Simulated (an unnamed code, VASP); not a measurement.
# Cross-check of Si54N73 (start site: N_i (4-fold void)) between VASP and the unnamed code

Wanted: the spread between two codes on one cell, functional and k mesh. The cell is taken from a series of runs on this material, whose earlier steps may have relaxed, scaled, displaced or heated it; both programs get it as it stands.

Main program and level: unnamed code; plane waves, with VASP 6.6.1 beside it; r2SCAN.

## (1) The structure

The cell holds 127 atoms: 54 Si and 73 N. Cell: a = 13.206 Å, b = 13.206 Å, c = 8.731 Å, α = 90.0°, β = 90.0°, γ = 120.0°. It derives from Si3N4 (Si3N4 (P6_3/m)). Nearest the centre at fractional (0.354, 0.639, 0.218): N127 at 0.79 Å, Si2 at 1.95 Å, N61 at 2.20 Å, N71 at 2.26 Å, Si5 at 2.43 Å, N65 at 2.66 Å, N89 at 2.66 Å, Si11 at 2.90 Å. The cell carries charge −1.

## (2) VASP: single point, r2SCAN

With cell and atoms fixed, the geometry can't cause a difference; cores, projectors, grids and the points listed under the comparison can.

Lines of VASP's logs that name or quote its potential files are left out.

File INCAR:

```
SYSTEM = Si54N73
PREC = Accurate
ENCUT = 580
EDIFF = 1E-06
NELM = 120
ISMEAR = -1
SIGMA = 0.01
LREAL = Auto
ALGO = Normal
METAGGA = R2SCAN
LASPH = .TRUE.
NELECT = 582
NBANDS = 384
LORBIT = 11
LWAVE = .FALSE.
LCHARG = .FALSE.
ISIF = 2
ISYM = 0
GGA_COMPAT = .FALSE.
EFERMI = MIDGAP
LMIXTAU = .TRUE.
NCORE = 4
```

File POSCAR:

```
Si54N73
1.0
   11.4366858822      6.6029736727      0.0000000000
  -11.4366858822      6.6029736727      0.0000000000
    0.0000000000      0.0000000000      8.7307673276
Si N
54 73
Direct
    0.0179651664      0.8059325119      0.2504472819
    0.3643180005      0.4982275105      0.2430753727
[... 2 atom lines left out ...]
    0.5273406660      0.6732607077      0.0800930990
[... 1 atom line left out ...]
    0.1410553373      0.4541665460      0.0822631391
[... 2 atom lines left out ...]
    0.1977656536      0.2205866677      0.2496580221
    0.5262930283      0.8844896499      0.2561029275
[... 1 atom line left out ...]
    0.1204322987      0.6472682036      0.2498046196
[... 2 atom lines left out ...]
    0.3141321072      0.8604602085      0.0854619822
    0.6422395331      0.5269439472      0.0831624893
[... 2 atom lines left out ...]
    0.3529757301      0.4708302437      0.5810954276
[... 2 atom lines left out ...]
    0.5495112374      0.6860725399      0.4306991507
[... 1 atom line left out ...]
    0.1412271780      0.4543277699      0.4139222978
[... 3 atom lines left out ...]
    0.5259442463      0.8797212522      0.5872111196
[... 1 atom line left out ...]
    0.1200404084      0.6469766032      0.5833493653
[... 2 atom lines left out ...]
    0.3121071729      0.8608798138      0.4186056302
[... 3 atom lines left out ...]
    0.3500522814      0.4625751329      0.9085893913
[... 2 atom lines left out ...]
    0.5435943981      0.6831832258      0.7553147247
[... 1 atom line left out ...]
    0.1405539793      0.4539952222      0.7485952922
[... 3 atom lines left out ...]
    0.5262300211      0.8791087983      0.9200976352
[... 1 atom line left out ...]
    0.1197215417      0.6472560707      0.9170710627
[... 5 atom lines left out ...]
    0.9993536373      0.6664033329      0.2498099513
    0.3346134574      0.3416913922      0.2519995340
    0.6673638204      0.0022961636      0.2522290185
    0.0000737303      0.3339873672      0.0823898264
[... 1 atom line left out ...]
    0.6600093646      0.6666848759      0.0875707997
    0.2139024768      0.4567060759      0.2477108898
[... 3 atom lines left out ...]
    0.4344688384      0.5215126995      0.0624898199
[... 1 atom line left out ...]
    0.1220236759      0.5759763635      0.0827396101
[... 3 atom lines left out ...]
    0.5451022485      0.7623677349      0.2692036518
[... 2 atom lines left out ...]
    0.4559556555      0.8829672781      0.0867546842
[... 1 atom line left out ...]
    0.2417610709      0.7876470487      0.2515452971
    0.5781660038      0.4518331022      0.2513195521
[... 4 atom lines left out ...]
    0.0002298045      0.3342595251      0.4151821133
[... 1 atom line left out ...]
    0.6689174575      0.6667768946      0.4219628043
    0.2137849879      0.4564905511      0.5814404552
[... 3 atom lines left out ...]
    0.4313525331      0.5456772292      0.4241943608
[... 1 atom line left out ...]
    0.1229181159      0.5765035056      0.4166945644
[... 3 atom lines left out ...]
    0.5441621413      0.7581315937      0.5924817427
[... 2 atom lines left out ...]
    0.4519225390      0.8796101491      0.4218974760
[... 1 atom line left out ...]
    0.2421465731      0.7865977004      0.5851506168
[... 3 atom lines left out ...]
    0.3283139333      0.3232018086      0.9053019280
[... 4 atom lines left out ...]
    0.2140366494      0.4557308166      0.9149440168
[... 3 atom lines left out ...]
    0.4224395695      0.5429229795      0.7473471164
[... 5 atom lines left out ...]
    0.5415675302      0.7563144581      0.9173823580
[... 4 atom lines left out ...]
    0.2431791294      0.7863029727      0.9187112473
[... 2 atom lines left out ...]
    0.4212412904      0.6682169184      0.2010902241
```

File KPOINTS:

```
Points of the shifted mesh
1
Reciprocal
 0.2500000000  0.2500000000  0.2500000000 1
```

The projector-augmented-wave data sets are Si and N (PBE family, release 64).

The run is started by

```bash
mpirun -np 16 vasp_std
```

Numbers of over 12 decimals in the logs are rounded to 6 here.

The log of the run:

```text
[banner, memory and clock lines left out]
running   16 mpi-ranks, on    1 nodes
[...]
|                                                                             |
|               ----> ADVICE to this user running VASP <----                  |
|                                                                             |
|     You enforced a specific xc type in the INCAR file but a different       |
|     [... a line on the potential file left out ...]
|     I HOPE YOU KNOW WHAT YOU ARE DOING!                                     |
|                                                                             |

 LDA part: xc-table for (None), standard interpolation
 POSCAR, INCAR and KPOINTS ok, starting setup
[...]
entering main loop
       N       E                     dE             d eps       ncg     rms          rms(c)
DAV:   1     0.273576613874E+04    0.27358E+04   -0.31595E+05   768   0.158E+03
DAV:   2    -0.128821323247E+04   -0.40240E+04   -0.38582E+04   936   0.336E+02
DAV:   3    -0.159122426088E+04   -0.30301E+03   -0.30051E+03   928   0.966E+01
DAV:   4    -0.159793147918E+04   -0.67072E+01   -0.66776E+01   944   0.142E+01
DAV:   5    -0.159811216119E+04   -0.18068E+00   -0.18031E+00   944   0.223E+00BRMIX: very serious problems
 the old and the new charge density differ
 old charge density:   581.00000 new  582.00000
    0.909E+01
DAV:   6    -0.136981216785E+04    0.22830E+03   -0.47554E+02   880   0.308E+01    0.499E+01
DAV:   7    -0.130787948736E+04    0.61933E+02   -0.32386E+01   936   0.110E+01    0.212E+01
DAV:   8    -0.136276853726E+04   -0.54889E+02   -0.20374E+01   808   0.980E+00    0.122E+01
DAV:   9    -0.129406466803E+04    0.68704E+02   -0.15365E+01   800   0.827E+00    0.240E+00
[...]
DAV:  23    -0.129313040540E+04   -0.48220E-05   -0.30359E-06   568   0.359E-03    0.484E-03
DAV:  24    -0.129313040862E+04   -0.32257E-05   -0.27598E-06   576   0.393E-03    0.562E-03
DAV:  25    -0.129313040898E+04   -0.35175E-06   -0.48829E-07   528   0.177E-03
   1 F= -.12931304E+04 E0= -.12931304E+04  d E =0.000000E+00
```

Hardware: 16 MPI ranks of Intel Xeon Platinum 8488C (Sapphire Rapids), shared host.

Parts of OUTCAR (step 2):

```text
  FREE ENERGIE OF THE ION-ELECTRON SYSTEM (eV)
  ---------------------------------------------------
  free  energy   TOTEN  =     -1293.1304089765 eV

  energy  without entropy=    -1293.1304089765  energy(sigma->0) =    -1293.13040898
```

The run ends at a pressure of 0.01 GPa, with forces up to 0.32 eV/Å.

## (3) the unnamed code: single point, r2SCAN

The unnamed code runs on its PAW soft_1 files.

The same cell, functional, mesh and smearing now go to the unnamed code.

File input.yaml:

```yaml
crystal:
  checkpoint: "../qm1.relax.run"
  host: checkpoint
total_charge: -1
basis:
  ecutwfc: 500
  xc_grid: 2
hamiltonian:
  xc: r2scan
  pseudopotentials: { kind: paw, paw: { folder: soft_1 } }
kpoints:
  mp_grid: { grid: [1, 1, 1], shift: [0.25, 0.25, 0.25] }
scf:
  occupations: { method: fermi_dirac, width: 0.01 }
  max_iter: 100
output:
  forces: true
  eigenvalues: true
  charged_corrections:
    epsilon: [4.29, 4.29, 4.37]
    static_epsilon: [8.29, 8.29, 8.25]
    defect_position: [0.353657, 0.639349, 0.218405]
  eigenstates: { localisation: true }
  populations: true
  band_densities: [{ bands: [v1, v1] }, { bands: [c1, c1] }]
  write_density: true
  write_potential: true
  volumetric_format: npy
  elf: true
checkpoint:
  write: "../qm1.r2scan.run"
  compress: false
  write_wavefunctions: false
  write_every: 100000
```

The run is started by

```bash
dft run input.yaml --threads 4 --pin off --max-ram 15073MiB --backend cpu --events-out ev --progress --plain --runs-dir out
```

The log of the run:

```text
crystal.checkpoint: the structure is that of <dir>, a `relax` run, at its step 23: its result, under pbesol at a charge of -1 e; 127 atoms read, 0 with a starting moment; this deck's functional is r2scan; no density is read with it (checkpoint.read); crystal.structure_sha256 for this input is
Engine: dft, aarch64-unknown-linux-gnu
Pseudopotentials: kind: paw
Pseudopotential: Si, paw, valence charge 4, recommended cutoff 500 eV (meta_gga), soft_1/Si.paw
Pseudopotential: N, paw, valence charge 5, recommended cutoff 500 eV (meta_gga), soft_1/N.paw
Functional definition: r2SCAN
  parameter k0 = 0.174
  parameter k1 = 0.065
  parameter a1 = 4.9479
  exchange = r2scan_x(k0 = k0, k1 = k1, a1 = a1)
  correlation = r2scan_c
Crystal: 127 atoms, lattice volume = 1318.628 Å³
Basis set: ecut = 500 eV, 33415 PW (Γ), exchange–correlation on 200×200×128 points (8 copies of the dense FFT grid, shifted against one another)
Bands: 418, of which v1, the nominal top of the filled ones, is band 291 counted from 1 (290 counted from 0)
Symmetry: 1 space group operations
Space group: P1 (ITA 1), of the structure as read, at distance tolerance 1.1e-4 Å
k-points: 1
Non-local potential: Si, projectors of the file, l = 0: 2, l = 1: 2, l = 2: 1
Non-local potential: N, projectors of the file, l = 0: 2, l = 1: 2, l = 2: 1
PAW form: soft (Blöchl's): semilocal exchange-correlation on the pseudo side does not see the compensation charge
PAW frozen core: Si, regenerated for the run's functional (the file was generated under x = pbe(κ = 0.804, μ = 0.219515), c = pbe(β = 0.066725))
PAW frozen core: N, regenerated for the run's functional (the file was generated under x = pbe(κ = 0.804, μ = 0.219515), c = pbe(β = 0.066725))
PAW one-centre angular grid: Si, 302 points (default); XC on 160 Gauss nodes
PAW one-centre angular grid: N, 302 points (default); XC on 160 Gauss nodes
Initial density: superposition of atomic densities (chi_scale 0.1, normalization cell, long waves kept (reshape's long-wave potential 0.12 eV rms))
Initial wavefunctions: pseudopotential atomic-orbital guess
Functional: x = r2scan, c = r2scan; τ floored in thin density (d = 2e-4 eV/Å³)
SCF iter   1: F=—  HF=-62819.559775 eV  |F-HF|=—  |Δ(HF+E_count)|=         —  Δρ=1.49e-1  dr2=3.08e2  dr2_τ=4.17e1  ethr=3.10e-3  ⟨swp⟩=6.0  Hψ=1896  notcnv=0  defer=50
preconditioner: auto → Resta (q_TF=auto, 2.381 Å⁻¹)  ε∞=3.3  [insulator: Δε(μ)=5.207 eV  Ē_g=16.318 eV  σ=0.010 eV  W_gap=1.00  n_scr=282 (ndim 8)  ℏωp=24.7 eV  f_vac=0.009  D(μ)=0.00/eV (n_scr^D=0)  ε∞_Penn≈3.3]
SCF iter   2: F=—  HF=-62741.128317 eV  |F-HF|=—  |Δ(HF+E_count)|=    7.84e1  Δρ=5.21e-2  dr2=2.32e1  dr2_τ=6.06e0  ethr=3.10e-3  ⟨swp⟩=3.0  Hψ=964  notcnv=0  defer=123
SCF iter   3: F=—  HF=-62746.421950 eV  |F-HF|=—  |Δ(HF+E_count)|=    5.29e0  Δρ=2.46e-2  dr2=4.50e0  dr2_τ=2.42e-1  ethr=3.10e-3  ⟨swp⟩=3.0  Hψ=590  notcnv=0  defer=123
SCF iter   4: F=—  HF=-62747.258950 eV  |F-HF|=—  |Δ(HF+E_count)|=   8.37e-1  Δρ=2.33e-3  dr2=5.84e-2  dr2_τ=8.43e-3  ethr=7.74e-4  ⟨swp⟩=4.0  Hψ=591  notcnv=0  defer=123
SCF iter   5: F=—  HF=-62747.270065 eV  |F-HF|=—  |Δ(HF+E_count)|=   1.11e-2  Δρ=1.12e-3  dr2=1.66e-2  dr2_τ=2.40e-3  ethr=1.00e-5  ⟨swp⟩=4.0  Hψ=595  notcnv=0  defer=123
SCF iter   6: F=—  HF=-62747.269634 eV  |F-HF|=—  |Δ(HF+E_count)|=   4.31e-4  Δρ=3.15e-4  dr2=1.67e-3  dr2_τ=1.75e-4  ethr=2.85e-6  ⟨swp⟩=3.0  Hψ=594  notcnv=0  defer=123
SCF iter   7: F=—  HF=-62747.269944 eV  |F-HF|=—  |Δ(HF+E_count)|=   3.10e-4  Δρ=1.43e-4  dr2=3.05e-4  dr2_τ=4.15e-5  ethr=2.87e-7  ⟨swp⟩=3.0  Hψ=777  notcnv=0  defer=123
SCF iter   8: F=—  HF=-62747.269989 eV  |F-HF|=—  |Δ(HF+E_count)|=   4.54e-5  Δρ=4.09e-5  dr2=2.67e-5  dr2_τ=2.17e-6  ethr=5.25e-8  ⟨swp⟩=3.0  Hψ=588  notcnv=0  defer=123
SCF iter   9: F=—  HF=-62747.270143 eV  |F-HF|=—  |Δ(HF+E_count)|=   1.53e-4  Δρ=1.14e-5  dr2=1.66e-6  dr2_τ=1.68e-7  ethr=4.59e-9  ⟨swp⟩=2.0  Hψ=586  notcnv=0  defer=123
SCF iter  10: F=—  HF=-62747.270143 eV  |F-HF|=—  |Δ(HF+E_count)|=   6.98e-7  Δρ=4.67e-6  dr2=2.70e-7  dr2_τ=4.64e-8  ethr=2.85e-10  ⟨swp⟩=3.0  Hψ=587  notcnv=0  defer=123
SCF iter  11: F=-62747.270143 eV  HF=-62747.270143 eV  |F-HF|=6.30e-9  |Δ(HF+E_count)|=   2.27e-8  Δρ=9.18e-7  dr2=7.65e-9  dr2_τ=7.14e-10  ethr=1.72e-11  ⟨swp⟩=23.0  Hψ=4435  notcnv=0
SCF 1 converged in 11 iterations: F = -62747.270143 eV  dr2 = 7.65e-9
  greatest PAW one-centre occupation: 0.824 electrons in one spin orbital (limit 2), on the N atom at site 126 (counted from 0), in its partial waves of l = 0
SCF converged after 11 iterations
Free energy (F): -62747.270143 eV
Harris-Foulkes:  -62747.270143 eV  (|F-HF|=6.30e-9)
Internal energy: -62747.270143 eV  (E = F + TS)
E sigma→0 (E₀):  -62747.270143 eV
Fermi energy:    10.946086 eV
--- Per-component energies (eV) ---
  E_band       = 273.830392
  E_kinetic    = 12198.658159
[...]
atom 111  N     -0.04345664    -0.01419413    -0.01829349
  atom 112  N     -0.01618784    -0.03885380    -0.01122621
  atom 113  N     -0.01349927    -0.06554971    -0.00427693
  atom 114  N     -0.01226146    -0.04452789    -0.00228802
  atom 115  N     -0.03198023     0.03387018    -0.00696561
  atom 116  N     -0.01369924     0.02408416     0.00091074
  atom 117  N     -0.03879552     0.02346954     0.00313087
  atom 118  N      0.02013370    -0.01142492    -0.00433566
  atom 119  N      0.03945958    -0.08488033     0.00133312
  atom 120  N      0.03944743    -0.03540708     0.00227880
  atom 121  N      0.03668398     0.01011366     0.00362296
  atom 122  N      0.05044393     0.00034169    -0.01022958
  atom 123  N      0.05076210     0.00449310     0.00197170
  atom 124  N      0.00884678     0.04382268    -0.00947480
  atom 125  N     -0.03046495     0.04360486    -0.01294880
  atom 126  N      0.01518786     0.04386031    -0.00393515
  atom 127  N      0.07551229    -0.15737915    -0.22108064
  max |Σ_I F_I| component: 1.52e-3 eV/Å
--- Charged-cell corrections in eV (Makov–Payne, q = -1.000 e, ε = [4.290, 4.290, 4.370] of the electrons, [8.290, 8.290, 8.250] with the ions) ---
  F (periodic)     = -62747.270143  (uncorrected; the corrections below are reported, never added to it)
  E_corr1          = +0.417357  (monopole, q²α_M/2ε̄L, of the cell on which ε is isotropic)
  F Makov-Payne    = n/a  (the rows are of the electrons' constant alone; dft place-levels tells what screens the charge)
  no potential alignment in this run, which stands beside a crystal: run the host's input off dft write-host-input, and read the two finished runs by dft place-levels (neither reads a slab, a wire or a sheet, whose cell leaves a vacuum)
--- Band table (eV) ---
  k-point 0: bands = [... 287 lower, 7.7260, 7.9802, 8.1738, 8.7242, 13.1680, 13.2719, 13.3309, 13.4674, ... 123 higher]
--- Löwdin populations: 127 sites ---
  site symbol       q [e]
     0     Si      2.5646
     1     Si      2.6121
     2     Si      2.5617
     3     Si      2.5630
     4     Si      2.5746
     5     Si      2.5641
     6     Si      2.5668
     7     Si      2.5638
     8     Si      2.5710
     9     Si      2.5798
    10     Si      2.5527
    11     Si      2.5656
    12     Si      2.5590
    13     Si      2.5758
    14     Si      2.5633
    15     Si      2.5572
    16     Si      2.5694
    17     Si      2.5637
    18      N      5.9762
    19      N      5.9674
    20      N      5.9771
    21      N      5.9756
    22      N      5.9758
    23      N      5.9608
[...]
119      N      5.9679
   120      N      5.9712
   121      N      5.9703
   122      N      5.9709
   123      N      5.9672
   124      N      5.9602
   125      N      5.9696
   126      N      5.6999
  spilling = 0.014356 (of n_electrons = 582.000000)
--- Band densities, each state counted as filled ---
  window                                       electrons  max residual (eV)  cut levels
  bands: [v1, v1]                               2.000000             2.2e-9           0
  bands: [c1, c1]                               2.000000             3.4e-4           0
```

Elapsed: 1.8 min, on 4 threads of Arm Neoverse V2, shared host; peak memory 3.8 GiB.

## (4) Side by side

Known differences besides the potentials themselves: VASP keeps PBE cores, the unnamed code makes them for the functional; the cutoff is 500 eV in the unnamed code and 580 eV in VASP (PREC = Accurate, projectors in real space). Total energies have different zeros and are not compared.

Compared:

```
              quantity  unnamed  VASP  difference
gap on the k mesh (eV)   4.444  4.446      -0.003
```

Forces on 7 of the 127 atoms, those with the largest forces and the largest differences (eV/Å; atoms numbered as in POSCAR):

```
atom         unnamed x, y, z            VASP x, y, z
 Si5   -0.117, -0.140, 0.053   -0.092, -0.120, 0.008
Si17     0.105, 0.041, 0.020     0.114, 0.035, 0.022
Si38     0.032, 0.065, 0.116     0.031, 0.064, 0.111
 N56   0.174, -0.148, -0.012   0.174, -0.152, -0.011
 N65  -0.263, -0.056, -0.054  -0.263, -0.059, -0.059
 N71     0.049, 0.173, 0.112     0.049, 0.232, 0.159
N127   0.076, -0.157, -0.221   0.032, -0.220, -0.230
```

The forces differ by 6.8 meV/Å r.m.s., which is 14.8 % of the r.m.s. force of 0.046 eV/Å (both taken over all components). A gap on the mesh is an upper bound, since the band edges may lie between its points. The cell carries a charge of -1 e against a uniform background, so its pressure also hangs on how the neutralising background is counted, and in a defect's cell a gap may be the spacing between its levels.

## (5) Results

| Item | Value |
| --- | --- |
| r.m.s. force difference (single point, r2SCAN) | 6.8 meV/Å |

In words: The r.m.s. force difference is 6.8 meV/Å (single point, r2SCAN), within the 12 meV/Å picked in this series as the mark of a large difference. Such differences can come from data sets, numerical settings and the points named under the comparisons, not from the functional's error against experiment.

[Lines on the potential files, build, host, timing and source positions are cut from VASP's logs without a mark.]

[Logs are printed without paths, hosts, clocks, repeated set-up lines and the standing remarks that a program may print on its own settings, such as how far it seeks lower states.]

[Hosts, paths, dates, database ids (printed as entryN), source tags and the programs' standing remarks are cut or masked in the printed files.]

[VASP runs that did not converge can be left out without a line of their own.]
